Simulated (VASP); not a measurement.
# CaO (Lime) (Fm-3m) in VASP: phonons with PBE

Aim: the phonons of CaO (Lime) with PBE.

Program: VASP 6.6.1. These are calculated values, not measurements. Logs are shortened: lines on timing, memory, paths and dates and some standing lists are left out, and cuts for length are marked.

### Step 1. The structure

Symmetry: Fm-3m, No. 225, cubic system. The conventional cell has a = 4.837 Å, b = 4.837 Å, c = 4.837 Å, α = 90.00°, β = 90.00°, γ = 90.00°. Ca (site symmetry m-3m) is surrounded by 6 O at 2.42 Å. O (site symmetry m-3m) has 6 Ca at 2.42 Å as nearest neighbours.

### Step 2. Phonons, PBE

INCAR

```
ALGO = Normal
EDIFF = 1E-8
ENCUT = 520
GGA = PE
IBRION = 8
ISIF = 2
ISMEAR = 0
LASPH = True
LCHARG = False
LREAL = False
LWAVE = False
NBANDS = 15
NELM = 100
NSW = 1
PREC = Accurate
SIGMA = 0.01
```

KPOINTS

```
k-points
0
Gamma
  9 9 9
```

POSCAR

```
CaO
1.0
    0.0000000000      2.4184728339      2.4184728339
    2.4184728339      0.0000000000      2.4184728339
    2.4184728339      2.4184728339      0.0000000000
Ca O
1 1
Direct
    0.0000000000      0.0000000000      0.0000000000
    0.5000000000      0.5000000000      0.5000000000
```

Potentials or basis: VASP PAW PBE potentials, release 64 (Ca_sv, O).

The run is started by

```
$ cat potpaw_PBE.64/Ca_sv/POTCAR potpaw_PBE.64/O/POTCAR > POTCAR
$ mpirun -np 1 vasp_std > vasp.out
```

OUTCAR:

```text
EDIFF = 1E-8
   ENCUT = 520
   GGA = PE
   IBRION = 8
   ISIF = 2
   ISMEAR = 0
   LASPH = True
   LREAL = False
   NELM = 100
   NSW = 1
   PREC = Accurate

 ion  position               nearest neighbor table
   1  0.000  0.000  0.000-   2 2.42   2 2.42   2 2.42   2 2.42   2 2.42   2 2.42
   2  0.500  0.500  0.500-   1 2.42   1 2.42   1 2.42   1 2.42   1 2.42   1 2.42

  LATTYP: Found a face centered cubic cell.
 ALAT       =     4.8369456678

  Lattice vectors:

 A1 = (   0.0000000000,   2.4184728339,   2.4184728339)
 A2 = (   2.4184728339,   0.0000000000,   2.4184728339)
 A3 = (   2.4184728339,   2.4184728339,   0.0000000000)

Analysis of symmetry for initial positions (statically):
=====================================================================
 Subroutine PRICEL returns:
 Original cell was already a primitive cell.

 Routine SETGRP: Setting up the symmetry group for a
 face centered cubic supercell.

 Subroutine GETGRP returns: Found 48 space group operations
 (whereof 48 operations were pure point group operations)
 out of a pool of 48 trial point group operations.

The static configuration has the point symmetry O_h .

Analysis of symmetry for dynamics (positions and initial velocities):
=====================================================================
 Subroutine PRICEL returns:
 Original cell was already a primitive cell.

 Routine SETGRP: Setting up the symmetry group for a
 face centered cubic supercell.

 Subroutine GETGRP returns: Found 48 space group operations
 (whereof 48 operations were pure point group operations)
 out of a pool of 48 trial point group operations.

The dynamic configuration has the point symmetry O_h .

 Subroutine INISYM returns: Found 48 space group operations
 (whereof 48 operations are pure point group operations),
 and found     1 'primitive' translations

----------------------------------------------------------------------------------------

                                     Primitive cell

  volume of cell :      28.2913

  direct lattice vectors                    reciprocal lattice vectors
     0.000000000  2.418472834  2.418472834    -0.206742037  0.206742037  0.206742037
     2.418472834  0.000000000  2.418472834     0.206742037 -0.206742037  0.206742037
     2.418472834  2.418472834  0.000000000     0.206742037  0.206742037 -0.206742037

  length of vectors
     3.420237082  3.420237082  3.420237082     0.358087712  0.358087712  0.358087712

  position of ions in fractional coordinates (direct lattice)
     0.000000000  0.000000000  0.000000000
     0.500000000  0.500000000  0.500000000

  ion indices of the primitive-cell ions
   primitive index   ion index
                 1           1
                 2           2

----------------------------------------------------------------------------------------

 KPOINTS: k-points

Automatic generation of k-mesh.
 Grid dimensions read from file:
 generate k-points for:    9    9    9

 Generating k-lattice:

  Cartesian coordinates                     Fractional coordinates (reciprocal lattice)
    -0.022971337  0.022971337  0.022971337     0.111111111  0.000000000  0.000000000
     0.022971337 -0.022971337  0.022971337     0.000000000  0.111111111  0.000000000
     0.022971337  0.022971337 -0.022971337     0.000000000  0.000000000  0.111111111

  Length of vectors
     0.039787524  0.039787524  0.039787524

  Shift w.r.t. Gamma in fractional coordinates (k-lattice)
     0.000000000  0.000000000  0.000000000

 Subroutine IBZKPT returns following result:
 ===========================================

 Found     35 irreducible k-points:

 Following reciprocal coordinates:
            Coordinates               Weight
  0.000000  0.000000  0.000000      1.000000
  0.111111  0.000000  0.000000      8.000000
  0.222222  0.000000  0.000000      8.000000
  0.333333  0.000000  0.000000      8.000000
  0.444444  0.000000  0.000000      8.000000
  0.111111  0.111111  0.000000      6.000000
[... 16 lines left out ...]
 -0.333333  0.333333  0.000000     12.000000
  0.444444  0.444444  0.000000      6.000000
 [... further k-points ...]
   k-points           NKPTS =     35   k-points in BZ     NKDIM =     35   number of bands    NBANDS=     15
   number of dos      NEDOS =    301   number of ions     NIONS =      2
   total plane-waves  NPLWV =  21952
   dimension x,y,z NGX =    28 NGY =   28 NGZ =   28
   dimension x,y,z NGXF=    56 NGYF=   56 NGZF=   56
   ions per type =               1   1
   NGX,Y,Z   is equivalent  to a cutoff of  13.61, 13.61, 13.61 a.u.
   NGXF,Y,Z  is equivalent  to a cutoff of  27.22, 27.22, 27.22 a.u.
 SYSTEM =  unknown system
   PREC   = accura    normal or accurate (medium, high low for compatibility)
   ISTART =      0    job   : 0-new  1-cont  2-samecut
   ICHARG =      2    charge: 1-file 2-atom 10-const
   ISPIN  =      1    spin polarized calculation?
   LNONCOLLINEAR =      F non collinear calculations
   LSORBIT =      F    spin-orbit coupling
   LASPH  =      T    aspherical Exc in radial PAW
   ENCUT  =  520.0 eV  38.22 Ry    6.18 a.u.   6.36  6.36  6.36*2*pi/ulx,y,z
   NELM   =    100;   NELMIN=  2; NELMDL= -5     # of ELM steps
   EDIFF  = 0.1E-07   stopping-criterion for ELM
   LREAL  =      F    real-space projection
   EDIFFG = 0.1E-06   stopping-criterion for IOM
   NSW    =      1    number of steps for IOM
   IBRION =      8    ionic relax: 0-MD 1-quasi-New 2-CG
   NFREE  =      0    steps in history (QN), initial steepest desc. (CG)
   ISIF   =      2    stress and relaxation
   ISYM   =      2    0-nonsym 1-usesym 2-fastsym
   POTIM  = 0.5000    time-step for ionic-motion
   TEBEG  =    0.0;   TEEND  =   0.0 temperature during run
   PSTRESS=    0.0 pullay stress
   NELECT =      16.0000    total number of electrons
   NUPDOWN=      -1.0000    fix difference up-down
   EMIN   =  10.00;   EMAX   =-10.00  energy-range for DOS
   EFERMI =   0.00;   METHOD = LEGACY
   ISMEAR =     0;   SIGMA  =   0.01  broadening in eV -4-tet -1-fermi 0-gaus
   EFERMI_NEDOS =   21; number of points for ismear=-14 and -15
   IALGO  =     38    algorithm
   IMIX   =      4    mixing-type and parameters
     AMIX     =   0.40;   BMIX     =  1.00
     AMIX_MAG =   1.60;   BMIX_MAG =  1.00
  volume/ion in A,a.u.               =      14.15        95.46
  Fermi-wavevector in a.u.,A,eV,Ry     =   1.353828  2.558365 24.937456  1.832851
  Thomas-Fermi vector in A             =   2.481051
   LORBIT       =      0    0 simple, 1 ext, 2 COOP (PROOUT), +10 PAW based schemes
   GGA     = PE    functional components
   LHFCALC =     F    Hartree Fock is set to
   AEXX    =    0.0000 exact exchange contribution
   IVDW    =     0    specifies the selected vdW correction
   LEPSILON=     F    determine dielectric tensor
   LRPA    =     F    only Hartree local field effects (RPA)
 non-spin polarized calculation
 Gauss-broadening in eV      SIGMA  =   0.01
  energy-cutoff  :      520.00
  volume of cell :       28.29
 maximum number of plane-waves:       775
 NGX is ok and might be reduce to    28
   NGX = 13   NGY = 13   NGZ = 13

--------------------------------------- Ionic step        1  -------------------------------------------

 number of electron      16.0000000 magnetization

 Free energy of the ion-electron system (eV)
  ---------------------------------------------------
  ext. energy  EPLUGINS =         0.00000000
  ---------------------------------------------------
  free energy    TOTEN  =       -12.80566171 eV

  energy without entropy =      -12.80566171  energy(sigma->0) =      -12.80566171

 E-fermi :   2.2837     XC(G=0): -10.3833

 val. band max:        2.2426824510   @ k =   0.0000   0.0000   0.0000
 cond. band min:       5.9390146786   @ k =   0.4444   0.4444   0.0000
 fundamental gap:      3.6963322275
 Fermi energy:         2.2836641864

 k-point     1 :       0.0000    0.0000    0.0000
  band No.  band energies     occupation
      1     -35.4719      2.00000
      2     -16.2491      2.00000
      3     -16.2491      2.00000
      4     -16.2491      2.00000
      5     -13.2529      2.00000
      6       2.2427      2.00000
      7       2.2427      2.00000
      8       2.2427      2.00000
      9       6.8035      0.00000
     10       8.4214      0.00000
     11       8.4214      0.00000
     12       8.4214      0.00000
     13       9.8922      0.00000
     14       9.8922      0.00000
[... 401 lines left out ...]
      2     -16.8169      2.00000
      3     -16.4563      2.00000
      4     -16.4563      2.00000
      5     -12.9792      2.00000
      6       0.8682      2.00000
      7       1.8651      2.00000
      8       1.8651      2.00000
      9       5.9390      0.00000
     10      10.0802      0.00000
     11      10.9887      0.00000
     12      11.5785      0.00000
     13      11.5785      0.00000
     14      13.1462      0.00000
     15      15.8415      0.00000

 [... further k-points ...]
[... 5 lines left out ...]
  --------------------------------------------------------------------------------------
  -------------------------------------------------------------------------------------
  Total        0.0262290      0.0262290      0.0262290      0.0000000      0.0000000      0.0000000
  in kB        1.4853856      1.4853856      1.4853856      0.0000000      0.0000000      0.0000000
  external PRESSURE =       1.4853856 kB  Pullay stress =       0.0000000 kB

 VOLUME and BASIS-vectors are now :
 -----------------------------------------------------------------------------
  energy-cutoff  :      520.00
  volume of cell :       28.29
      direct lattice vectors                 reciprocal lattice vectors
     0.000000000  2.418472834  2.418472834    -0.206742037  0.206742037  0.206742037
     2.418472834  0.000000000  2.418472834     0.206742037 -0.206742037  0.206742037
     2.418472834  2.418472834  0.000000000     0.206742037  0.206742037 -0.206742037

 POSITION                                       TOTAL-FORCE (eV/Angst)
 -----------------------------------------------------------------------------------
      0.00000      0.00000      0.00000        -0.000000      0.000000     -0.000000
      2.41847      2.41847      2.41847         0.000000      0.000000      0.000000
 -----------------------------------------------------------------------------------
    total drift:                                0.000000      0.000000      0.000000

  FREE ENERGIE OF THE ION-ELECTRON SYSTEM (eV)
  ---------------------------------------------------
  free  energy   TOTEN  =       -12.8056617081 eV

  energy  without entropy=      -12.8056617081  energy(sigma->0) =      -12.80566171

[... ionic steps 2 to 3 ...]

--------------------------------------- Ionic step        4  -------------------------------------------

------------------------ aborting loop because EDIFF is reached ----------------------------------------

[... ionic steps 5 to 6 ...]

--------------------------------------- Ionic step        7  -------------------------------------------

 Free energy of the ion-electron system (eV)
  ---------------------------------------------------
  ---------------------------------------------------
  free energy    TOTEN  =        -0.36445546 eV

  energy without entropy =       -0.36445546

------------------------ aborting loop because EDIFF is reached ----------------------------------------

 INTERNAL STRAIN TENSOR  FOR ION    2  DIRECTION 1   (eV/Angst):
 -----------------------------------------------------------------------------
     0.01757 -0.00000  0.00000
    -0.00000 -0.00973  0.00000
     0.00000  0.00000 -0.00973

 INTERNAL STRAIN TENSOR FOR ION    2 for displacements in x,y,z  (eV/Angst):
          X           Y           Z          XY          YZ          ZX
  --------------------------------------------------------------------------------
  x     0.00000     0.00000     0.00000     0.00000     0.00000     0.00000
  y     0.00000     0.00000     0.00000     0.00000     0.00000     0.00000
  z     0.00000     0.00000     0.00000     0.00000     0.00000     0.00000

 SECOND DERIVATIVES (NOT SYMMETRIZED)
 ------------------------------------
               1X          1Y          1Z          2X          2Y          2Z
  1X    -2.827140    0.000000    0.000000    2.827140    0.000000    0.000000
  1Y     0.000000   -2.827140    0.000000    0.000000    2.827140    0.000000
  1Z     0.000000    0.000000   -2.827140    0.000000    0.000000    2.827140
  2X     2.822741    0.000000    0.000000   -2.822741    0.000000    0.000000
  2Y     0.000000    2.822741    0.000000    0.000000   -2.822741    0.000000
  2Z     0.000000    0.000000    2.822741    0.000000    0.000000   -2.822741

 Eigenvectors and eigenvalues of the dynamical matrix
 ----------------------------------------------------

   1 f  =    7.769017 THz    48.814173 2PiTHz  259.146512 cm-1    32.130058 meV
             X         Y         Z           dx          dy          dz
      0.000000  0.000000  0.000000     0.000000    0.534448    0.000000
      2.418473  2.418473  2.418473     0.000000   -0.845201    0.000000
[... 21 lines left out ...]
   6 f/i=    0.002732 THz     0.017167 2PiTHz    0.091138 cm-1     0.011300 meV
             X         Y         Z           dx          dy          dz
      0.000000  0.000000  0.000000     0.000000    0.000000    0.845201
      2.418473  2.418473  2.418473     0.000000    0.000000    0.534448

--------------------------------------------------------------------------------------------------------

 ELASTIC MODULI CONTR FROM IONIC RELAXATION (kBar)
 Direction    XX          YY          ZZ          XY          YZ          ZX
 --------------------------------------------------------------------------------
 XX           0.0000      0.0000      0.0000      0.0000      0.0000      0.0000
 YY           0.0000      0.0000      0.0000      0.0000      0.0000      0.0000
 ZZ           0.0000      0.0000      0.0000      0.0000      0.0000      0.0000
 XY           0.0000      0.0000      0.0000      0.0000      0.0000      0.0000
 YZ           0.0000      0.0000      0.0000      0.0000      0.0000      0.0000
 ZX           0.0000      0.0000      0.0000      0.0000      0.0000      0.0000
 --------------------------------------------------------------------------------
```

Wall time 92 s (1 thread of Intel Xeon 6975P-C (Granite Rapids), shared host); peak memory 0.23 GiB.

What came out:

```
Highest phonon frequency at Γ, LO-TO splitting left out : 259 cm⁻¹
```

Phonon frequencies in cm⁻¹ (negative: imaginary):
| q point | frequencies |
| --- | --- |
| (0.000, 0.000, 0.000) | 0 0 0 259 259 259 |
